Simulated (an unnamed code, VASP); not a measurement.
# GaN in two plane-wave programs, part 2 of 3

Wanted: the spread between two codes on one cell, functional and k mesh. The cell is taken from a series of runs on this material, whose earlier steps may have relaxed, scaled, displaced or heated it; both programs get it as it stands.

VASP 6.6.1 and the unnamed code.

So far: Set-up; VASP: zone-centre phonons, LDA.

### 2. VASP: zone-centre phonons, LDA (continued)

Level of this step: LDA; plane waves and PAW (N, Ga_d) (VASP).

OUTCAR, selected parts (step 2):

```text
ion  position               nearest neighbor table
   1  0.333  0.667  0.376-   4 1.95   4 1.95   4 1.95   3 1.96
   2  0.667  0.333  0.876-   3 1.95   3 1.95   3 1.95   4 1.96
   3  0.333  0.667  0.999-   2 1.95   2 1.95   2 1.95   1 1.96
   4  0.667  0.333  0.499-   1 1.95   1 1.95   1 1.95   2 1.96

  LATTYP: Found a hexagonal cell.
 ALAT       =     3.1932531014
 C/A-ratio  =     1.6301550439

 Subroutine GETGRP returns: Found 12 space group operations
 (whereof  6 operations were pure point group operations)

The static configuration has the point symmetry C_3v.
 The point group associated with its full space group is C_6v.

 Found    135 irreducible k-points:

   k-points           NKPTS =    135   k-points in BZ     NKDIM =    135   number of bands    NBANDS=     24

   dimension x,y,z NGX =    28 NGY =   28 NGZ =   42
   dimension x,y,z NGXF=    56 NGYF=   56 NGZF=   84

   ENCUT  =  600.0 eV  44.10 Ry    6.64 a.u.   6.38  6.38 10.40*2*pi/ulx,y,z

   NELECT =      36.0000    total number of electrons

 k-points in reciprocal lattice and weights: Automatic mesh
   0.00000000  0.00000000  0.00000000       0.001
   0.06666667 -0.00000000  0.00000000       0.003
   0.13333333 -0.00000000  0.00000000       0.003
   0.20000000 -0.00000000  0.00000000       0.003
   0.26666667 -0.00000000  0.00000000       0.003
   0.33333333  0.00000000  0.00000000       0.003
   0.40000000 -0.00000000  0.00000000       0.003
   0.46666667  0.00000000  0.00000000       0.003
   0.06666667  0.06666667  0.00000000       0.003
[...]
-1.596626551  2.765438307  0.000000000     0.000000000  0.361606331  0.000000000
     0.000000000  0.000000000  5.205497650     0.000000000  0.000000000  0.192104592

 POSITION                                       TOTAL-FORCE (eV/Angst)
 -----------------------------------------------------------------------------------
     -0.00000      1.84363      1.95612        -0.000000     -0.000000     -0.001094
      1.59663      0.92181      4.55886         0.000000      0.000000     -0.001094
     -0.00000      1.84363      5.20144         0.000000      0.000000      0.001094
      1.59663      0.92181      2.59869         0.000000      0.000000      0.001094
 -----------------------------------------------------------------------------------
    total drift:                                0.000000      0.000000     -0.000333

 MACROSCOPIC STATIC DIELECTRIC TENSOR (including local field effects in DFT)
 ------------------------------------------------------
           5.767266     0.000000     0.000000
           0.000000     5.767266     0.000000
           0.000000     0.000000     5.949204
 ------------------------------------------------------

 PIEZOELECTRIC TENSOR (including local field effects)  for field in x, y, z        (C/m^2)
          XX          YY          ZZ          XY          YZ          ZX
  --------------------------------------------------------------------------------
  x     0.00000     0.00000     0.00000     0.00000     0.00000     0.55370
  y     0.00000    -0.00000     0.00000     0.00000     0.55371     0.00000
  z     0.50696     0.50696    -1.02887     0.00000     0.00000     0.00000

 BORN EFFECTIVE CHARGES (including local field effects) (in |e|, cummulative output)
 ---------------------------------------------------------------------------------
 ion    1
    1    -2.59546     0.00000     0.00000
    2     0.00000    -2.59546     0.00000
    3     0.00000     0.00000    -2.73462
 ion    2
    1    -2.59546     0.00000     0.00000
    2    -0.00000    -2.59546     0.00000
    3     0.00000    -0.00000    -2.73462
 ion    3
    1     2.59546     0.00000    -0.00000
    2     0.00000     2.59546     0.00000
    3     0.00000     0.00000     2.73462
 ion    4
    1     2.59546    -0.00000     0.00000
    2     0.00000     2.59546     0.00000
    3     0.00000     0.00000     2.73462

 Eigenvectors and eigenvalues of the dynamical matrix
 ----------------------------------------------------

   1 f  =   20.002476 THz   125.679260 2PiTHz  667.210766 cm-1    82.723555 meV
             X         Y         Z           dx          dy          dz
     -0.000000  1.843626  1.956116     0.000000    0.000000   -0.706786
      1.596627  0.921813  4.558864     0.000000   -0.000000    0.706786
     -0.000000  1.843626  5.201444    -0.000000   -0.000000    0.021280
      1.596627  0.921813  2.598695    -0.000000   -0.000000   -0.021280

   2 f  =   16.193110 THz   101.744313 2PiTHz  540.144017 cm-1    66.969293 meV
             X         Y         Z           dx          dy          dz
     -0.000000  1.843626  1.956116     0.665724    0.000001    0.000000
      1.596627  0.921813  4.558864    -0.665724   -0.000001   -0.000000
     -0.000000  1.843626  5.201444     0.238351    0.000000   -0.000000
      1.596627  0.921813  2.598695    -0.238351   -0.000000   -0.000000

   3 f  =   16.193110 THz   101.744313 2PiTHz  540.144017 cm-1    66.969293 meV
             X         Y         Z           dx          dy          dz
     -0.000000  1.843626  1.956116    -0.000001    0.665724   -0.000000
      1.596627  0.921813  4.558864     0.000001   -0.665724   -0.000000
     -0.000000  1.843626  5.201444    -0.000000    0.238351    0.000000
      1.596627  0.921813  2.598695     0.000000   -0.238351    0.000000

   4 f  =   16.003123 THz   100.550587 2PiTHz  533.806725 cm-1    66.183569 meV
             X         Y         Z           dx          dy          dz
     -0.000000  1.843626  1.956116    -0.645200    0.000000   -0.000000
      1.596627  0.921813  4.558864    -0.645200    0.000000    0.000000
     -0.000000  1.843626  5.201444     0.289340   -0.000000    0.000000
      1.596627  0.921813  2.598695     0.289340   -0.000000    0.000000

   5 f  =   16.003123 THz   100.550587 2PiTHz  533.806725 cm-1    66.183569 meV
             X         Y         Z           dx          dy          dz
     -0.000000  1.843626  1.956116    -0.000000   -0.645200    0.000000
      1.596627  0.921813  4.558864    -0.000000   -0.645200    0.000000
     -0.000000  1.843626  5.201444     0.000000    0.289340   -0.000000
      1.596627  0.921813  2.598695     0.000000    0.289340   -0.000000

   6 f  =   15.303417 THz    96.154205 2PiTHz  510.467043 cm-1    63.289819 meV
             X         Y         Z           dx          dy          dz
     -0.000000  1.843626  1.956116     0.000000   -0.000000   -0.645318
      1.596627  0.921813  4.558864     0.000000   -0.000000   -0.645318
     -0.000000  1.843626  5.201444    -0.000000    0.000000    0.289076
      1.596627  0.921813  2.598695    -0.000000    0.000000    0.289076

   7 f  =    9.745701 THz    61.234048 2PiTHz  325.081609 cm-1    40.304965 meV
             X         Y         Z           dx          dy          dz
     -0.000000  1.843626  1.956116     0.000000   -0.000000    0.021280
      1.596627  0.921813  4.558864     0.000000   -0.000000   -0.021280
     -0.000000  1.843626  5.201444    -0.000000    0.000000    0.706786
      1.596627  0.921813  2.598695     0.000000   -0.000000   -0.706786

   8 f  =    4.233615 THz    26.600590 2PiTHz  141.218209 cm-1    17.508819 meV
             X         Y         Z           dx          dy          dz
     -0.000000  1.843626  1.956116     0.238351    0.000036   -0.000000
      1.596627  0.921813  4.558864    -0.238351   -0.000036    0.000000
     -0.000000  1.843626  5.201444    -0.665724   -0.000099    0.000000
      1.596627  0.921813  2.598695     0.665724    0.000099    0.000000

   9 f  =    4.233615 THz    26.600590 2PiTHz  141.218209 cm-1    17.508819 meV
             X         Y         Z           dx          dy          dz
     -0.000000  1.843626  1.956116    -0.000036    0.238351   -0.000000
      1.596627  0.921813  4.558864     0.000036   -0.238351   -0.000000
     -0.000000  1.843626  5.201444     0.000099   -0.665724   -0.000000
      1.596627  0.921813  2.598695    -0.000099    0.665724   -0.000000

  10 f/i=    0.002016 THz     0.012669 2PiTHz    0.067257 cm-1     0.008339 meV
             X         Y         Z           dx          dy          dz
     -0.000000  1.843626  1.956116     0.000000   -0.000000    0.289076
      1.596627  0.921813  4.558864     0.000000   -0.000000    0.289076
     -0.000000  1.843626  5.201444     0.000000   -0.000000    0.645318
      1.596627  0.921813  2.598695     0.000000   -0.000000    0.645318

  11 f/i=    0.004432 THz     0.027847 2PiTHz    0.147836 cm-1     0.018329 meV
             X         Y         Z           dx          dy          dz
     -0.000000  1.843626  1.956116     0.278829   -0.077276   -0.000000
      1.596627  0.921813  4.558864     0.278829   -0.077276   -0.000000
     -0.000000  1.843626  5.201444     0.621763   -0.172318   -0.000000
      1.596627  0.921813  2.598695     0.621763   -0.172318   -0.000000

  12 f/i=    0.004432 THz     0.027847 2PiTHz    0.147836 cm-1     0.018329 meV
             X         Y         Z           dx          dy          dz
     -0.000000  1.843626  1.956116     0.077276    0.278829    0.000000
      1.596627  0.921813  4.558864     0.077276    0.278829    0.000000
     -0.000000  1.843626  5.201444     0.172318    0.621763    0.000000
      1.596627  0.921813  2.598695     0.172318    0.621763    0.000000

 MACROSCOPIC STATIC DIELECTRIC TENSOR IONIC CONTRIBUTION
 ------------------------------------------------------
           4.338675    -0.000000    -0.000000
          -0.000000     4.338675    -0.000000
          -0.000000    -0.000000     5.270746
 ------------------------------------------------------

 ELASTIC MODULI CONTR FROM IONIC RELAXATION (kBar)
 Direction    XX          YY          ZZ          XY          YZ          ZX
 --------------------------------------------------------------------------------
 XX        -495.0526    232.4647    244.3772      0.0000      0.0000     -0.0000
 YY         232.4647   -495.0526    244.3772     -0.0000      0.0000      0.0000
 ZZ         244.3772    244.3772   -454.8586      0.0000     -0.0000     -0.0000
 XY           0.0000     -0.0000      0.0000   -363.7586      0.0000     -0.0000
 YZ          -0.0000      0.0000     -0.0000      0.0000   -113.0598      0.0000
 ZX          -0.0000      0.0000     -0.0000     -0.0000      0.0000   -123.5126
 --------------------------------------------------------------------------------

 PIEZOELECTRIC TENSOR IONIC CONTR  for field in x, y, z        (C/m^2)
          XX          YY          ZZ          XY          YZ          ZX
  --------------------------------------------------------------------------------
  x    -0.00000     0.00000    -0.00000    -0.00000     0.00000    -0.68882
  y    -0.00000     0.00000    -0.00000     0.00000    -0.65903     0.00000
  z    -0.78276    -0.78276     1.45696    -0.00000     0.00000     0.00000
```

The dielectric response converges more slowly with the mesh than energies do, so tensor and charges may still move on a finer one.

(Part 2 of 3 ends here.)

[Lines on the potential files, build, host, timing and source positions are cut from VASP's logs without a mark.]

[Logs are printed without paths, hosts, clocks, repeated set-up lines and the standing remarks that a program may print on its own settings, such as how far it seeks lower states.]

[Hosts, paths, dates, database ids (printed as entryN), source tags and the programs' standing remarks are cut or masked in the printed files.]

[VASP runs that did not converge can be left out without a line of their own.]
